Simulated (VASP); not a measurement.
# Ga16As15P (a cell with a defect) in VASP: notebook

Ga16As15P (a cell with a defect) is run at these levels: LDA; tasks: single point.

All numbers are computed with VASP 6.6.1; they aren't measurements. Logs are shortened: lines on timing, memory, paths and dates and some standing lists are left out, and cuts for length are marked.

## Step 1: The cell of the first run

The cell holds a defect, 32 atoms: a = 9.812 Å, b = 9.812 Å, c = 9.812 Å, α = 109.47°, β = 109.47°, γ = 109.47°.

## Step 2: Single point, LDA, collinear spin

INCAR

```
PREC = Accurate
ENCUT = 400
EDIFF = 1E-6
ISMEAR = -1
SIGMA = 0.01
LREAL = Auto
LASPH = True
NELM = 200
ALGO = Normal
ISIF = 2
LWAVE = False
LCHARG = False
ISPIN = 2
MAGMOM = 0.02 0.02 0.02 0.02 0.02 0.02 0.02 0.02 0.02 0.02 0.02 0.02 0.02 0.02 0.02 0.02 0.01 0.01 0.01 0.01 0.01 0.01 0.02 0.01 0.01 0.01 0.01 0.01 0.02 0.01 0.02 0.02
LORBIT = 11
NUPDOWN = 1.0
GGA = CA
NELECT = 289.0
NBANDS = 170
GGA_COMPAT = False
```

KPOINTS

```
Automatic mesh
0
Gamma
  1 1 1
  0.25 0.25 0.25
```

POSCAR

```
Ga16As15P
1.0
   -5.6649742041      5.6649742041     -5.6649742041
    5.6649742041      5.6649742041      5.6649742041
    5.6649742041     -5.6649742041     -5.6649742041
Ga As P
16 15 1
Direct
    0.0063550070      0.0056587710      0.0067633027
   -0.0010142400      0.2475223573      0.7482076227
   -0.0023447244      0.4974919580      0.4986066863
   -0.0010105113      0.7471318511      0.2485974437
    0.2482920258     -0.0016687332      0.7482133586
    0.2485109411      0.2478001776      0.4920221580
    0.2484413459      0.4908501020      0.2488079182
    0.2483342615      0.7472219954     -0.0004998611
    0.4982393488     -0.0030276754      0.4986099182
    0.4914995823      0.2477341220      0.2487847229
    0.4982185582      0.4975288947     -0.0018979009
    0.4996342775      0.7482784752      0.7493614638
    0.7478767829     -0.0016672284      0.2486169813
    0.7479030800      0.2475790203     -0.0005330230
    0.7490514049      0.4989871980      0.7493896326
    0.7490969460      0.7483987819      0.5001620876
    0.0009457173      0.0002238593      0.7527872926
    0.0010274583      0.2492272317      0.4991950360
    0.0010572234      0.4981501189      0.2503771033
    0.0009091334      0.7516673709      0.0012694023
    0.2499331712      0.0003072964      0.4991650231
    0.2499161750      0.4981153576      0.0013818201
    0.2500884487      0.7495791227      0.7506790455
    0.4988644911      0.0003684077      0.2503656083
    0.4988318136      0.2492455191      0.0013893442
    0.4989433509      0.4982105109      0.7482655191
    0.4988789938      0.7471105184      0.4992551440
    0.7523301780      0.0001412373      0.0012236602
    0.7502796651      0.2494139806      0.7506904731
    0.7478074486      0.4981755368      0.4992338164
    0.7502976622      0.7496042448      0.2505376599
    0.2509126957      0.2502357220      0.2513455119
```

Potentials or basis: VASP PAW LDA potentials, release 64 (Ga_d, As, P).

Run with:

```console
> cat potpaw_LDA.64/Ga_d/POTCAR potpaw_LDA.64/As/POTCAR potpaw_LDA.64/P/POTCAR > POTCAR
> mpirun -np 1 vasp_std > vasp.out
```

OUTCAR:

```text
PREC = Accurate
   ENCUT = 400
   EDIFF = 1E-6
   ISMEAR = -1
   LREAL = Auto
   LASPH = True
   NELM = 200
   ISIF = 2
   ISPIN = 2
   LORBIT = 11
   NUPDOWN = 1.0
   GGA = CA
   NELECT = 289.0

 ion  position               nearest neighbor table
   1  0.006  0.006  0.007-  32 2.40  28 2.46  20 2.46  17 2.46
   2  0.999  0.248  0.748-  17 2.45  29 2.45  18 2.46  22 2.47
   3  0.998  0.497  0.499-  19 2.45  18 2.45  30 2.46  23 2.47
   4  0.999  0.747  0.249-  20 2.45  31 2.45  19 2.46  21 2.47
   5  0.248  0.998  0.748-  17 2.45  23 2.45  21 2.46  25 2.47
   6  0.249  0.248  0.492-  32 2.38  21 2.46  18 2.46  26 2.48
[... 24 lines left out ...]
  31  0.750  0.750  0.251-   4 2.45  13 2.45  16 2.46  11 2.47
  32  0.251  0.250  0.251-  10 2.38   7 2.38   6 2.38   1 2.40

  LATTYP: Found a body centered cubic cell.
 ALAT       =    11.3299484082

  Lattice vectors:

 A1 = (  -5.6649742041,   5.6649742041,  -5.6649742041)
 A2 = (   5.6649742041,   5.6649742041,   5.6649742041)
 A3 = (   5.6649742041,  -5.6649742041,  -5.6649742041)

Analysis of symmetry for initial positions (statically):
=====================================================================
 Subroutine PRICEL returns:
 Original cell was already a primitive cell.

 Routine SETGRP: Setting up the symmetry group for a
 body centered cubic supercell.

 Subroutine GETGRP returns: Found  1 space group operations
 (whereof  1 operations were pure point group operations)
 out of a pool of 48 trial point group operations.

The static configuration has the point symmetry C_1 .

Analysis of symmetry for dynamics (positions and initial velocities):
=====================================================================
 Subroutine PRICEL returns:
 Original cell was already a primitive cell.

 Routine SETGRP: Setting up the symmetry group for a
 body centered cubic supercell.

 Subroutine GETGRP returns: Found  1 space group operations
 (whereof  1 operations were pure point group operations)
 out of a pool of 48 trial point group operations.

The dynamic configuration has the point symmetry C_1 .

Analysis of structural, dynamic, and magnetic symmetry:
=====================================================================
 Subroutine PRICEL returns:
 Original cell was already a primitive cell.

 Routine SETGRP: Setting up the symmetry group for a
 body centered cubic supercell.

 Subroutine GETGRP returns: Found  1 space group operations
 (whereof  1 operations were pure point group operations)
 out of a pool of 48 trial point group operations.

The overall configuration has the point symmetry C_1 .

 Subroutine INISYM returns: Found  1 space group operations
 (whereof  1 operations are pure point group operations),
 and found     1 'primitive' translations

----------------------------------------------------------------------------------------

                                     Primitive cell

  volume of cell :     727.1999

  direct lattice vectors                    reciprocal lattice vectors
    -5.664974204  5.664974204 -5.664974204     0.000000000  0.088261655 -0.088261655
     5.664974204  5.664974204  5.664974204     0.088261655  0.088261655  0.000000000
     5.664974204 -5.664974204 -5.664974204     0.088261655  0.000000000 -0.088261655

  length of vectors
     9.812023145  9.812023145  9.812023145     0.124820830  0.124820830  0.124820830

  position of ions in fractional coordinates (direct lattice)
     0.006355007  0.005658771  0.006763303
     0.998985760  0.247522357  0.748207623
     0.997655276  0.497491958  0.498606686
     0.998989489  0.747131851  0.248597444
     0.248292026  0.998331267  0.748213359
     0.248510941  0.247800178  0.492022158
[... 24 lines left out ...]
     0.750297662  0.749604245  0.250537660
     0.250912696  0.250235722  0.251345512

  ion indices of the primitive-cell ions
   primitive index   ion index
                 1           1
                 2           2
                 3           3
                 4           4
                 5           5
                 6           6
[... 24 lines left out ...]
                31          31
                32          32

----------------------------------------------------------------------------------------

 KPOINTS: Automatic mesh

Automatic generation of k-mesh.
 Grid dimensions read from file:
 generate k-points for:    1    1    1

 Generating k-lattice:

  Cartesian coordinates                     Fractional coordinates (reciprocal lattice)
     0.000000000  0.088261655 -0.088261655     1.000000000  0.000000000  0.000000000
     0.088261655  0.088261655  0.000000000     0.000000000  1.000000000  0.000000000
     0.088261655  0.000000000 -0.088261655     0.000000000  0.000000000  1.000000000

  Length of vectors
     0.124820830  0.124820830  0.124820830

  Shift w.r.t. Gamma in fractional coordinates (k-lattice)
     0.250000000  0.250000000  0.250000000

 Subroutine IBZKPT returns following result:
 ===========================================

 Found      1 irreducible k-points:

 Following reciprocal coordinates:
            Coordinates               Weight
  0.250000  0.250000  0.250000      2.000000
   k-points           NKPTS =      1   k-points in BZ     NKDIM =      1   number of bands    NBANDS=    170
   number of dos      NEDOS =    301   number of ions     NIONS =     32
   total plane-waves  NPLWV = 262144
   dimension x,y,z NGX =    64 NGY =   64 NGZ =   64
   dimension x,y,z NGXF=   128 NGYF=  128 NGZF=  128
   ions per type =              16  15   1
   NGX,Y,Z   is equivalent  to a cutoff of  10.84, 10.84, 10.84 a.u.
   NGXF,Y,Z  is equivalent  to a cutoff of  21.69, 21.69, 21.69 a.u.
 SYSTEM =  unknown system
   PREC   = accura    normal or accurate (medium, high low for compatibility)
   ISTART =      0    job   : 0-new  1-cont  2-samecut
   ICHARG =      2    charge: 1-file 2-atom 10-const
   ISPIN  =      2    spin polarized calculation?
   LNONCOLLINEAR =      F non collinear calculations
   LSORBIT =      F    spin-orbit coupling
   LASPH  =      T    aspherical Exc in radial PAW
   ENCUT  =  400.0 eV  29.40 Ry    5.42 a.u.  16.00 16.00 16.00*2*pi/ulx,y,z
   NELM   =    200;   NELMIN=  2; NELMDL= -5     # of ELM steps
   EDIFF  = 0.1E-05   stopping-criterion for ELM
   LREAL  =      T    real-space projection
   EDIFFG = 0.1E-04   stopping-criterion for IOM
   NSW    =      0    number of steps for IOM
   IBRION =     -1    ionic relax: 0-MD 1-quasi-New 2-CG
   NFREE  =      0    steps in history (QN), initial steepest desc. (CG)
   ISIF   =      2    stress and relaxation
   ISYM   =      2    0-nonsym 1-usesym 2-fastsym
   POTIM  = 0.5000    time-step for ionic-motion
   TEBEG  =    0.0;   TEEND  =   0.0 temperature during run
   PSTRESS=    0.0 pullay stress
   NELECT =     289.0000    total number of electrons
   NUPDOWN=       1.0000    fix difference up-down
   EMIN   =  10.00;   EMAX   =-10.00  energy-range for DOS
   EFERMI =   0.00;   METHOD = LEGACY
   ISMEAR =    -1;   SIGMA  =   0.01  broadening in eV -4-tet -1-fermi 0-gaus
   EFERMI_NEDOS =   21; number of points for ismear=-14 and -15
   IALGO  =     38    algorithm
   IMIX   =      4    mixing-type and parameters
     AMIX     =   0.40;   BMIX     =  1.00
     AMIX_MAG =   1.60;   BMIX_MAG =  1.00
  volume/ion in A,a.u.               =      22.72       153.36
  Fermi-wavevector in a.u.,A,eV,Ry     =   1.203620  2.274513 19.710786  1.448702
  Thomas-Fermi vector in A             =   2.339369
   LORBIT       =     11    0 simple, 1 ext, 2 COOP (PROOUT), +10 PAW based schemes
   GGA     = CA    functional components
   LHFCALC =     F    Hartree Fock is set to
   AEXX    =    0.0000 exact exchange contribution
   IVDW    =     0    specifies the selected vdW correction
   LEPSILON=     F    determine dielectric tensor
   LRPA    =     F    only Hartree local field effects (RPA)
 spin polarized calculation
  energy-cutoff  :      400.00
  volume of cell :      727.20
 maximum number of plane-waves:     13172
 NGX is ok and might be reduce to    64
   NGX = 31   NGY = 31   NGZ = 31

 number of electron     289.0000054 magnetization       0.9999327

 Free energy of the ion-electron system (eV)
  ---------------------------------------------------
  ext. energy  EPLUGINS =         0.00000000
  ---------------------------------------------------
  free energy    TOTEN  =      -147.13610292 eV

  energy without entropy =     -147.12235524  energy(sigma->0) =     -147.12922908

 E-fermi :   3.4291     XC(G=0):  -9.8843

 val. band max:        5.0070205608   @ k =   0.2500   0.2500   0.2500
 cond. band min:       5.0420660778   @ k =   0.2500   0.2500   0.2500
 fundamental gap:      0.0350455169
 Fermi energy:         5.0186908375

 spin component 1

 k-point     1 :       0.2500    0.2500    0.2500
  band No.  band energies     occupation
      1     -11.2596      1.00000
      2     -11.2379      1.00000
      3     -11.2378      1.00000
      4     -11.2353      1.00000
      5     -11.2328      1.00000
      6     -11.2327      1.00000
[... 148 lines left out ...]
    155       5.8385      0.00000
    156       5.8386      0.00000
 Fermi energy:         3.4291092094

 spin component 2

 k-point     1 :       0.2500    0.2500    0.2500
  band No.  band energies     occupation
      1     -11.2526      1.00000
      2     -11.2310      1.00000
      3     -11.2309      1.00000
      4     -11.2286      1.00000
      5     -11.2255      1.00000
      6     -11.2254      1.00000
[... 148 lines left out ...]
    155       5.8707      0.00000
    156       5.8709      0.00000
 [bands above 156 left out]

------------------------ aborting loop because EDIFF is reached ----------------------------------------

  FORCE on cell =-STRESS in cart. coord.  units (eV):
  Direction    XX          YY          ZZ          XY          YZ          ZX
  --------------------------------------------------------------------------------------
  -------------------------------------------------------------------------------------
  Total        1.7547645      1.7431224      1.7488559     -2.6310632      2.6446563      2.6237082
  in kB        3.8661226      3.8404725      3.8531047     -5.7967965      5.8267451      5.7805921
  external PRESSURE =       3.8532332 kB  Pullay stress =       0.0000000 kB

 VOLUME and BASIS-vectors are now :
 -----------------------------------------------------------------------------
  energy-cutoff  :      400.00
  volume of cell :      727.20
      direct lattice vectors                 reciprocal lattice vectors
    -5.664974204  5.664974204 -5.664974204     0.000000000  0.088261655 -0.088261655
     5.664974204  5.664974204  5.664974204     0.088261655  0.088261655  0.000000000
     5.664974204 -5.664974204 -5.664974204     0.088261655  0.000000000 -0.088261655

 POSITION                                       TOTAL-FORCE (eV/Angst)
 -----------------------------------------------------------------------------------
      0.03437      0.02974     -0.04226         0.008800      0.010881     -0.007593
     -0.01844      2.82286     -8.49560         0.023302      0.020123     -0.029402
     -0.00882      5.64538     -5.65801         0.014527      0.022926     -0.021106
     -0.01847      8.48343     -2.83507         0.023802      0.030959     -0.019217
      8.48756      2.82348      0.01034         0.030152      0.017901     -0.021422
      2.78327      0.02430     -2.79132         0.033628      0.010931     -0.032948
[... 24 lines left out ...]
      1.41536      7.07762     -1.42322        -0.022698     -0.030470      0.010740
      1.42003      1.41513     -1.42770        -0.028010     -0.027266      0.029154
 -----------------------------------------------------------------------------------
    total drift:                               -0.005420     -0.023221     -0.024003

  FREE ENERGIE OF THE ION-ELECTRON SYSTEM (eV)
  ---------------------------------------------------
  free  energy   TOTEN  =      -147.1361029233 eV

  energy  without entropy=     -147.1223552403  energy(sigma->0) =     -147.12922908

 total charge

# of ion       s       p       d       tot
------------------------------------------
    1        0.890   0.811   9.995  11.696
    2        0.893   0.811   9.993  11.698
    3        0.892   0.811   9.993  11.697
    4        0.893   0.811   9.993  11.698
    5        0.893   0.811   9.993  11.698
    6        0.887   0.814   9.996  11.697
[... 24 lines left out ...]
   31        1.216   1.610   0.030   2.855
   32        1.023   1.509   0.000   2.532
--------------------------------------------------
tot         33.505  38.687 160.355 232.548

 magnetization (x)

# of ion       s       p       d       tot
------------------------------------------
    1        0.018   0.006   0.000   0.025
    2        0.017   0.007   0.000   0.024
    3        0.016   0.006   0.000   0.022
    4        0.017   0.007   0.000   0.024
    5        0.017   0.007   0.000   0.024
    6        0.016   0.007   0.001   0.023
[... 24 lines left out ...]
   31        0.011   0.004   0.001   0.016
   32        0.007   0.005   0.000   0.013
--------------------------------------------------
tot          0.421   0.155   0.026   0.602
```

Wall time 16 min (1 thread of Intel Xeon 8259CL, shared host); peak memory 0.53 GiB.

What came out:

- Free energy: -147.1361 eV
- Largest force: 0.052 eV/Å
- Net moment: 1.00 μB per cell
- Site moments: Ga +0.03, +0.02 (each value once); As +0.01, +0.02 (each value once); P +0.01 μB
- Valence electrons inside the program's atomic spheres: Ga 11.70; As 2.86, 2.85 (each value once); P 2.53

Forces on the atoms (eV/Å):
```
Ga   0.009  0.011 -0.008
Ga   0.023  0.020 -0.029
Ga   0.015  0.023 -0.021
Ga   0.024  0.031 -0.019
Ga   0.030  0.018 -0.021
Ga   0.034  0.011 -0.033
Ga   0.036  0.036 -0.010
Ga   0.028  0.023 -0.016
Ga   0.023  0.022 -0.013
Ga   0.011  0.037 -0.035
Ga   0.021  0.016 -0.020
Ga   0.014  0.017 -0.017
Ga   0.019  0.029 -0.022
Ga   0.018  0.024 -0.029
Ga   0.017  0.017 -0.013
Ga   0.015  0.012 -0.015
As  -0.019 -0.006  0.016
As  -0.027 -0.018  0.030
As  -0.020 -0.026  0.020
As  -0.016 -0.019  0.008
As  -0.031 -0.012  0.027
As  -0.026 -0.023  0.019
As  -0.026 -0.029  0.014
As  -0.013 -0.027  0.021
As  -0.021 -0.026  0.030
As  -0.025 -0.016  0.020
As  -0.018 -0.018  0.018
As  -0.006 -0.020  0.019
As  -0.021 -0.025  0.019
As  -0.014 -0.024  0.020
As  -0.023 -0.030  0.011
P   -0.028 -0.027  0.029
```

Caveat: the k points lie up to 0.78 Å⁻¹ apart; the cell carries a net charge on a neutralising background, which shifts energy and pressure; the cell is charged against a uniform background, so pressure and absolute levels hang on convention; the total moment is fixed, so each spin has its own Fermi level.

## Step 3: Single point, LDA, collinear spin

INCAR

```
PREC = Accurate
ENCUT = 400
EDIFF = 1E-6
ISMEAR = -1
SIGMA = 0.01
LREAL = Auto
LASPH = True
NELM = 200
ALGO = Normal
ISIF = 2
LWAVE = False
LCHARG = True
ISPIN = 2
MAGMOM = 0 0.01 0.02 0.01 0.01 0 0 0.01 0 0 0 0 0.01 0 0.01 0.01 0.06 0.07 0.02 0.02 0.02 0.02 0.04 0.02 0.02 0.01 0.02 0.01 0.03 0.06 0.04 0
LORBIT = 11
NUPDOWN = 1.0
LELF = True
LVHAR = True
NELECT = 287.0
NBANDS = 170
GGA_COMPAT = False
```

KPOINTS is that of step 2.

POSCAR

```
Ga16As15P
1.0
   -5.6649742041      5.6649742041     -5.6649742041
    5.6649742041      5.6649742041      5.6649742041
    5.6649742041     -5.6649742041     -5.6649742041
Ga As P
16 15 1
Direct
    0.0067970812      0.0068134971      0.0092326807
    0.0010939688      0.2535656441      0.7515217242
   -0.0008127883      0.5030842583      0.4991462662
    0.0010481812      0.7498359026      0.2507997679
    0.2515329629      0.0026040389      0.7499072044
    0.2523214933      0.2509748091      0.4936529116
    0.2502014380      0.4917379505      0.2506464704
    0.2495627970      0.7492190835      0.0011458782
    0.4996710213     -0.0014105147      0.4993960293
    0.4908136031      0.2485781534      0.2483937397
    0.4986144520      0.4981218509     -0.0017344865
    0.5021197215      0.7498404924      0.7509998144
    0.7480064647      0.0010112128      0.2488376489
    0.7493058419      0.2489042898      0.0015553024
    0.7508000602      0.5022747922      0.7527282955
    0.7491116613      0.7529267014      0.5010220240
    0.0011455993     -0.0016152837      0.7535391926
    0.0018403615      0.2470035119      0.4992810868
    0.0012977563      0.4974403000      0.2490491945
    0.0012100767      0.7513899191      0.0016902082
    0.2501155710      0.0001701810      0.4991254728
    0.2511083427      0.4986953796      0.0030253023
    0.2509542106      0.7489577189      0.7514114167
    0.4986437609      0.0001348586      0.2502868602
    0.4995864022      0.2497493781      0.0018540079
    0.4988953487      0.4985847710      0.7485712563
    0.4972417367      0.7464699572      0.4990064281
    0.7519206973      0.0001784485      0.0007763712
    0.7488266129      0.2483282384      0.7503855902
    0.7464682270      0.4953875114      0.4987197160
    0.7498530475      0.7479567205      0.2494740252
    0.2497432598      0.2492969381      0.2502071137
```

Potentials or basis: VASP PAW LDA potentials, release 64 (Ga_d, As, P).

Run with:

```console
> cat potpaw_LDA.64/Ga_d/POTCAR potpaw_LDA.64/As/POTCAR potpaw_LDA.64/P/POTCAR > POTCAR
> mpirun -np 1 vasp_std > vasp.out
```

Run time: 17 min. Hardware: 1 thread of Intel Xeon 8259CL, shared host; peak memory 0.54 GiB.

It converged, with:

| Quantity | Value |
| --- | --- |
| Free energy | -155.3295 eV |
| Largest force | 0.052 eV/Å |
| Net moment | 1.00 μB per cell |
| Site moments | Ga +0.01, +0.02, -0.00 (each value once); As +0.06, +0.02, +0.04, +0.01, +0.03 (each value once); P -0.00 μB |
| Valence electrons inside the program's atomic spheres | Ga 11.67, 11.65, 11.66 (each value once); As 2.82, 2.81, 2.83, 2.84 (each value once); P 2.52 |

Forces in eV/Å, atoms in the order of the input:
```
Ga  -0.018  0.018  0.020
Ga  -0.028 -0.006 -0.010
Ga  -0.035 -0.035 -0.018
Ga  -0.003  0.002  0.011
Ga   0.002 -0.019  0.016
Ga   0.005 -0.038  0.012
Ga   0.012  0.012  0.022
Ga   0.009  0.009  0.002
Ga   0.020 -0.002  0.018
Ga   0.001  0.014 -0.035
Ga   0.026  0.005  0.022
Ga   0.017  0.019  0.041
Ga   0.009  0.000 -0.007
Ga   0.027  0.036  0.020
Ga   0.003  0.022  0.026
Ga  -0.013 -0.022 -0.017
As   0.022  0.024  0.001
As   0.021  0.027  0.024
As  -0.003 -0.003 -0.004
As   0.005 -0.015 -0.018
As  -0.012  0.018 -0.007
As  -0.008 -0.001 -0.004
As   0.005  0.008 -0.012
As  -0.003 -0.008  0.006
As  -0.017 -0.018 -0.012
As  -0.027 -0.011 -0.031
As  -0.015 -0.004 -0.023
As  -0.011 -0.026 -0.033
As  -0.012 -0.018 -0.018
As   0.020  0.010  0.014
As  -0.002  0.005 -0.004
P    0.004 -0.003 -0.002
```

Caveat: the k points lie up to 0.78 Å⁻¹ apart; the cell carries a net charge on a neutralising background, which shifts energy and pressure; the cell is charged against a uniform background, so pressure and absolute levels hang on convention; the total moment is fixed, so each spin has its own Fermi level.
